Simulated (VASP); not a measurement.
# Na2Te (Fm-3m) in VASP: G0W0 quasiparticle levels with r2SCAN

Aim: the G0W0 quasiparticle levels of Na2Te with r2SCAN.

Everything below comes from runs of VASP 6.6.1. Logs are shortened: lines on timing, memory, paths and dates and some standing lists are left out, and cuts for length are marked.

## (1) The cell of the first run

The structure is cubic, space group Fm-3m (No. 225). The conventional cell has a = 7.278 Å, b = 7.278 Å, c = 7.278 Å, α = 90.00°, β = 90.00°, γ = 90.00°. Na (site symmetry -43m) has 4 Te at 3.15 Å and 6 Na at 3.64 Å within 4.1 Å. Te (site symmetry m-3m) has 8 Na at 3.15 Å within 4.1 Å.

## (2) G0W0 quasiparticle levels, r2SCAN

POSCAR reads:

```
Na2Te
1.0
    0.0000000000      3.6390756473      3.6390756473
    3.6390756473      0.0000000000      3.6390756473
    3.6390756473      3.6390756473      0.0000000000
Na Te
2 1
Direct
    0.2500000000      0.2500000000      0.2500000000
    0.7500000000      0.7500000000      0.7500000000
    0.0000000000      0.0000000000      0.0000000000
```

INCAR.step1 reads:

```
SYSTEM = Na2Te
  ALGO = Normal
  EDIFF = 1E-8
  ENCUT = 500
  ISMEAR = 0
  LASPH = .True.
  LCHARG = .False.
  LMIXTAU = .True.
  LREAL = .False.
  LWAVE = .True.
  METAGGA = R2SCAN
  NELM = 80
  PREC = Accurate
  SIGMA = 0.01
```

INCAR.step2 reads:

```
SYSTEM = Na2Te
  ALGO = Exact
  EDIFF = 1E-8
  ENCUT = 500
  ISMEAR = 0
  ISTART = 1
  LASPH = .True.
  LCHARG = .False.
  LMIXTAU = .True.
  LOPTICS = .True.
  LREAL = .False.
  LWAVE = .True.
  METAGGA = R2SCAN
  NBANDS = 168
  NELM = 1
  PREC = Accurate
  SIGMA = 0.01
```

INCAR.step3 reads:

```
SYSTEM = Na2Te
  ALGO = EVGW0
  EDIFF = 1E-8
  ENCUT = 500
  ENCUTGW = 80.0
  ISMEAR = 0
  ISTART = 1
  LASPH = .True.
  LCHARG = .False.
  LMIXTAU = .True.
  LREAL = .False.
  LWAVE = .False.
  METAGGA = R2SCAN
  NBANDS = 168
  NBANDSGW = 20
  NELMGW = 1
  NOMEGA = 48
  PREC = Accurate
  PRECFOCK = Fast
  SIGMA = 0.01
```

KPOINTS reads:

```
k-points
0
Gamma
  6 6 6
  0 0 0
```

Potentials or basis: VASP PAW PBE potentials, release 64 (Na_sv_GW, Te_GW).

Launch:

```console
> cat potpaw_PBE.64/Na_sv_GW/POTCAR potpaw_PBE.64/Te_GW/POTCAR > POTCAR
> cp INCAR.step1 INCAR
> mpirun -np 1 vasp_std > vasp.out
> cp INCAR.step2 INCAR
> mpirun -np 1 vasp_std > vasp.out
> cp INCAR.step3 INCAR
> mpirun -np 1 vasp_std > vasp.out
```

OUTCAR:

```text
SYSTEM = Na2Te
   EDIFF = 1E-8
   ENCUT = 500
   ENCUTGW = 80.0
   ISMEAR = 0
   ISTART = 1
   LASPH = .True.
   LREAL = .False.
   METAGGA = R2SCAN
   NELMGW = 1
   PREC = Accurate
   PRECFOCK = Fast

 ion  position               nearest neighbor table
   1  0.250  0.250  0.250-   3 3.15   3 3.15   3 3.15   3 3.15
   2  0.750  0.750  0.750-   3 3.15   3 3.15   3 3.15   3 3.15
   3  0.000  0.000  0.000-   2 3.15   2 3.15   2 3.15   1 3.15   1 3.15   1 3.15   2 3.15   1 3.15

  LATTYP: Found a face centered cubic cell.
 ALAT       =     7.2781512946

  Lattice vectors:

 A1 = (   0.0000000000,   3.6390756473,   3.6390756473)
 A2 = (   3.6390756473,   0.0000000000,   3.6390756473)
 A3 = (   3.6390756473,   3.6390756473,   0.0000000000)

Analysis of symmetry for initial positions (statically):
=====================================================================
 Subroutine PRICEL returns:
 Original cell was already a primitive cell.

 Routine SETGRP: Setting up the symmetry group for a
 face centered cubic supercell.

 Subroutine GETGRP returns: Found 48 space group operations
 (whereof 48 operations were pure point group operations)
 out of a pool of 48 trial point group operations.

The static configuration has the point symmetry O_h .

Analysis of symmetry for dynamics (positions and initial velocities):
=====================================================================
 Subroutine PRICEL returns:
 Original cell was already a primitive cell.

 Routine SETGRP: Setting up the symmetry group for a
 face centered cubic supercell.

 Subroutine GETGRP returns: Found 48 space group operations
 (whereof 48 operations were pure point group operations)
 out of a pool of 48 trial point group operations.

The dynamic configuration has the point symmetry O_h .

 Subroutine INISYM returns: Found 48 space group operations
 (whereof 48 operations are pure point group operations),
 and found     1 'primitive' translations

----------------------------------------------------------------------------------------

                                     Primitive cell

  volume of cell :      96.3836

  direct lattice vectors                    reciprocal lattice vectors
     0.000000000  3.639075647  3.639075647    -0.137397529  0.137397529  0.137397529
     3.639075647  0.000000000  3.639075647     0.137397529 -0.137397529  0.137397529
     3.639075647  3.639075647  0.000000000     0.137397529  0.137397529 -0.137397529

  length of vectors
     5.146430135  5.146430135  5.146430135     0.237979500  0.237979500  0.237979500

  position of ions in fractional coordinates (direct lattice)
     0.250000000  0.250000000  0.250000000
     0.750000000  0.750000000  0.750000000
     0.000000000  0.000000000  0.000000000

  ion indices of the primitive-cell ions
   primitive index   ion index
                 1           1
                 2           2
                 3           3

----------------------------------------------------------------------------------------

 KPOINTS: k-points

Automatic generation of k-mesh.
 Grid dimensions read from file:
 generate k-points for:    6    6    6

 Generating k-lattice:

  Cartesian coordinates                     Fractional coordinates (reciprocal lattice)
    -0.022899588  0.022899588  0.022899588     0.166666667  0.000000000  0.000000000
     0.022899588 -0.022899588  0.022899588     0.000000000  0.166666667  0.000000000
     0.022899588  0.022899588 -0.022899588     0.000000000  0.000000000  0.166666667

  Length of vectors
     0.039663250  0.039663250  0.039663250

  Shift w.r.t. Gamma in fractional coordinates (k-lattice)
     0.000000000  0.000000000  0.000000000

 Subroutine IBZKPT returns following result:
 ===========================================

 Found     16 irreducible k-points:

 Following reciprocal coordinates:
            Coordinates               Weight
  0.000000  0.000000  0.000000      1.000000
  0.166667  0.000000  0.000000      8.000000
  0.333333  0.000000  0.000000      8.000000
  0.500000  0.000000  0.000000      4.000000
  0.166667  0.166667  0.000000      6.000000
  0.333333  0.166667  0.000000     24.000000
[... 8 lines left out ...]
 -0.333333  0.333333  0.166667     24.000000
 -0.333333  0.500000  0.166667     12.000000
   k-points           NKPTS =     16   k-points in BZ     NKDIM =    216   number of bands    NBANDS=    168
   number of dos      NEDOS =    301   number of ions     NIONS =      3
   total plane-waves  NPLWV =  64000
   dimension x,y,z NGX =    40 NGY =   40 NGZ =   40
   dimension x,y,z NGXF=    80 NGYF=   80 NGZF=   80
   ions per type =               2   1
   NGX,Y,Z   is equivalent  to a cutoff of  12.92, 12.92, 12.92 a.u.
   NGXF,Y,Z  is equivalent  to a cutoff of  25.84, 25.84, 25.84 a.u.
 SYSTEM =  Na2Te
   PREC   = accura    normal or accurate (medium, high low for compatibility)
   ISTART =      1    job   : 0-new  1-cont  2-samecut
   ICHARG =      0    charge: 1-file 2-atom 10-const
   ISPIN  =      1    spin polarized calculation?
   LNONCOLLINEAR =      F non collinear calculations
   LSORBIT =      F    spin-orbit coupling
   LASPH  =      T    aspherical Exc in radial PAW
   ENCUT  =  500.0 eV  36.75 Ry    6.06 a.u.   9.38  9.38  9.38*2*pi/ulx,y,z
   NELM   =     60;   NELMIN=  2; NELMDL=  0     # of ELM steps
   EDIFF  = 0.1E-07   stopping-criterion for ELM
   LREAL  =      F    real-space projection
   EDIFFG = 0.1E-06   stopping-criterion for IOM
   NSW    =      0    number of steps for IOM
   IBRION =     -1    ionic relax: 0-MD 1-quasi-New 2-CG
   NFREE  =      0    steps in history (QN), initial steepest desc. (CG)
   ISIF   =      0    stress and relaxation
   ISYM   =      3    0-nonsym 1-usesym 2-fastsym
   POTIM  = 0.5000    time-step for ionic-motion
   TEBEG  =    0.0;   TEEND  =   0.0 temperature during run
   PSTRESS=    0.0 pullay stress
   NELECT =      24.0000    total number of electrons
   NUPDOWN=      -1.0000    fix difference up-down
   EMIN   =  10.00;   EMAX   =-10.00  energy-range for DOS
   EFERMI =   0.00;   METHOD = LEGACY
   ISMEAR =     0;   SIGMA  =   0.01  broadening in eV -4-tet -1-fermi 0-gaus
   EFERMI_NEDOS =   21; number of points for ismear=-14 and -15
   IALGO  =     38    algorithm
   IMIX   =      4    mixing-type and parameters
     AMIX     =   0.40;   BMIX     =  1.00
     AMIX_MAG =   1.60;   BMIX_MAG =  1.00
  volume/ion in A,a.u.               =      32.13       216.81
  Fermi-wavevector in a.u.,A,eV,Ry     =   1.029937  1.946299 14.432666  1.060771
  Thomas-Fermi vector in A             =   2.164010
   LORBIT       =      0    0 simple, 1 ext, 2 COOP (PROOUT), +10 PAW based schemes
   METAGGA = R2SCAN    functional components
   LHFCALC =     T    Hartree Fock is set to
   PRECFOCK=fast      Normal, Fast or Accurate (Low or Medium for compatibility)
   ENCUT4O =  -1.0   cutoff for four orbital integrals eV
   NKREDX  =     1    reduce k-point grid by
   NKREDY  =     1    reduce k-point grid by
   NKREDZ  =     1    reduce k-point grid by
   AEXX    =    1.0000 exact exchange contribution
   HFSCREEN=    0.0000 screening length (either q_TF or 0.3 A-1)
   HFSCREENC=   0.0000 screening length for correlation (either q_TF or 0.3 A-1)
   ENCUTFOCK=  -1.0 apply spherical cutoff to Coloumb kernel
   IVDW    =     0    specifies the selected vdW correction
   LEPSILON=     F    determine dielectric tensor
   LRPA    =     F    only Hartree local field effects (RPA)
   LRPAFORCE           =     F    calculate RPA forces
   ENCUTGW             =  80.0    cutoff for response function in eV
   ENCUTGWSOFT         =  64.0    soft cutoff for Coulomb kernel in GW response function in eV
   ENCUTLF             =  -1.0    cutoff for local field effects
   NELMGW              =     1    number of iterations in solving QP/BSE equation
   NELMHF              =     1    number of iterations in the inner HF iteration
   NKREDLFX            =     1    NKREDLFY  =   1   NKREDLFZ  =   1
 non-spin polarized calculation
 Gauss-broadening in eV      SIGMA  =   0.01
  energy-cutoff  :      500.00
  volume of cell :       96.38
 maximum number of plane-waves:      2475
 NGX is ok and might be reduce to    40
  NGX = 24; NGY = 24; NGZ = 24
   NGX = 19   NGY = 19   NGZ = 19
 maximum number of plane-waves:       169
 NGX is ok and might be reduce to    18

 QP shifts <psi_nk| G(iteration)W_0 |psi_nk>: iteration 1
 for sc-GW calculations column KS-energies equals QP-energies in previous step
 and V_xc(KS)=  KS-energies - (<T + V_ion + V_H > + <T+V_H+V_ion>^1  + <V_x>^1)

 k-point   1 :       0.0000    0.0000    0.0000
  band No.  KS-energies  QP-energies   sigma(KS)   V_xc(KS)     V^pw_x(r,r')   Z            occupation Imag(sigma)

      1     -52.9051     -60.9674     -43.0983     -32.2106     -49.3090       0.7405       2.0000       0.6467
      2     -52.9026     -61.1608     -43.1045     -32.2162     -49.3146       0.7584       2.0000       0.6460
      3     -23.3618     -28.3100     -36.2220     -29.6910     -41.4175       0.7576       2.0000       0.4055
      4     -23.3618     -28.3100     -36.2220     -29.6910     -41.4175       0.7576       2.0000       0.4055
      5     -23.3618     -28.3100     -36.2220     -29.6910     -41.4175       0.7576       2.0000       0.4055
      6     -23.3439     -28.3510     -36.2768     -29.7413     -41.4727       0.7661       2.0000       0.4038
[... 12 lines left out ...]
     19      10.0259      10.1861      -5.2762      -5.4753      -1.6101       0.8044       0.0000      -0.5835
     20      10.0259      10.1861      -5.2762      -5.4753      -1.6101       0.8044       0.0000      -0.5835

 k-point   2 :       0.1667    0.0000    0.0000
  band No.  KS-energies  QP-energies   sigma(KS)   V_xc(KS)     V^pw_x(r,r')   Z            occupation Imag(sigma)

      1     -52.9049     -60.9823     -43.0987     -32.2109     -49.3094       0.7419       2.0000       0.6466
      2     -52.9028     -61.1577     -43.1042     -32.2158     -49.3143       0.7581       2.0000       0.6461
      3     -23.3609     -28.3199     -36.2245     -29.6934     -41.4200       0.7593       2.0000       0.4055
      4     -23.3609     -28.3199     -36.2245     -29.6934     -41.4200       0.7593       2.0000       0.4055
      5     -23.3609     -28.3199     -36.2245     -29.6934     -41.4200       0.7593       2.0000       0.4055
      6     -23.3453     -28.3399     -36.2723     -29.7370     -41.4680       0.7642       2.0000       0.4043
[... 12 lines left out ...]
     19       9.3517       9.6363      -5.2536      -5.6077      -1.6583       0.8035       0.0000      -0.5202
     20      11.2489      11.9926      -7.0177      -7.9485      -3.0001       0.7990       0.0000      -0.5976

 k-point   3 :       0.3333    0.0000    0.0000
  band No.  KS-energies  QP-energies   sigma(KS)   V_xc(KS)     V^pw_x(r,r')   Z            occupation Imag(sigma)

      1     -52.9038     -61.0197     -43.1014     -32.2134     -49.3118       0.7454       2.0000       0.6463
      2     -52.9038     -61.0197     -43.1014     -32.2134     -49.3118       0.7454       2.0000       0.6463
      3     -23.3579     -28.3243     -36.2335     -29.7009     -41.4289       0.7602       2.0000       0.4056
      4     -23.3579     -28.3243     -36.2335     -29.7009     -41.4289       0.7602       2.0000       0.4056
      5     -23.3579     -28.3243     -36.2335     -29.7009     -41.4289       0.7602       2.0000       0.4056
      6     -23.3489     -28.3290     -36.2613     -29.7262     -41.4569       0.7621       2.0000       0.4050
[... 12 lines left out ...]
     19       8.9987       9.5123      -5.8971      -6.5389      -2.2744       0.8001       0.0000      -0.4740
     20      12.8173      13.1334      -6.0236      -6.4147      -2.0054       0.8084       0.0000      -0.7633
[... 265 lines left out ...]
 k-point  15 :      -0.3333    0.3333    0.1667
  band No.  KS-energies  QP-energies   sigma(KS)   V_xc(KS)     V^pw_x(r,r')   Z            occupation Imag(sigma)

      1     -52.9038     -61.1156     -43.1014     -32.2135     -49.3118       0.7542       2.0000       0.6463
      2     -52.9038     -61.1156     -43.1014     -32.2135     -49.3118       0.7542       2.0000       0.6463
      3     -23.3658     -28.3002     -36.2084     -29.6749     -41.4026       0.7552       2.0000       0.4087
      4     -23.3658     -28.3002     -36.2084     -29.6749     -41.4026       0.7552       2.0000       0.4087
      5     -23.3535     -28.3299     -36.2475     -29.7133     -41.4431       0.7616       2.0000       0.4051
      6     -23.3535     -28.3299     -36.2475     -29.7133     -41.4431       0.7616       2.0000       0.4051
[... 12 lines left out ...]
     19      11.1154      11.7893      -6.9677      -7.8079      -3.2406       0.8021       0.0000      -0.5424
     20      11.8588      12.2671      -5.9747      -6.4801      -2.1005       0.8079       0.0000      -0.6695

 k-point  16 :      -0.3333    0.5000    0.1667
  band No.  KS-energies  QP-energies   sigma(KS)   V_xc(KS)     V^pw_x(r,r')   Z            occupation Imag(sigma)

      1     -52.9038     -61.1570     -43.1014     -32.2135     -49.3118       0.7580       2.0000       0.6463
      2     -52.9038     -61.1570     -43.1014     -32.2135     -49.3118       0.7580       2.0000       0.6463
      3     -23.3691     -28.2860     -36.1969     -29.6632     -41.3903       0.7525       2.0000       0.4115
      4     -23.3664     -28.2879     -36.2075     -29.6745     -41.4022       0.7533       2.0000       0.4071
      5     -23.3595     -28.3240     -36.2292     -29.6956     -41.4244       0.7599       2.0000       0.4058
      6     -23.3473     -28.3288     -36.2667     -29.7315     -41.4626       0.7623       2.0000       0.4042
[... 12 lines left out ...]
     19      11.2201      11.8841      -6.4877      -7.3100      -2.7961       0.8075       0.0000      -0.5630
     20      11.2394      11.9505      -7.4620      -8.3545      -3.6882       0.7967       0.0000      -0.5382
```

It took 51 min on 1 thread of AMD EPYC 9R45 (Zen 5), shared host; peak memory 2.1 GiB.

Results:

| Item | Value |
| --- | --- |
| Quasiparticle gap | 3.82 eV |
| Least direct quasiparticle gap | 3.82 eV |
| Band gap of the starting levels on the mesh | 2.55 eV |
| Least direct gap of the starting levels on the mesh | 2.55 eV |

Caveat: bands, screening cutoff and mesh are small and nothing is extrapolated, so the quasiparticle values aren't converged; spin-orbit coupling is left out, which moves the levels of the heavy elements.
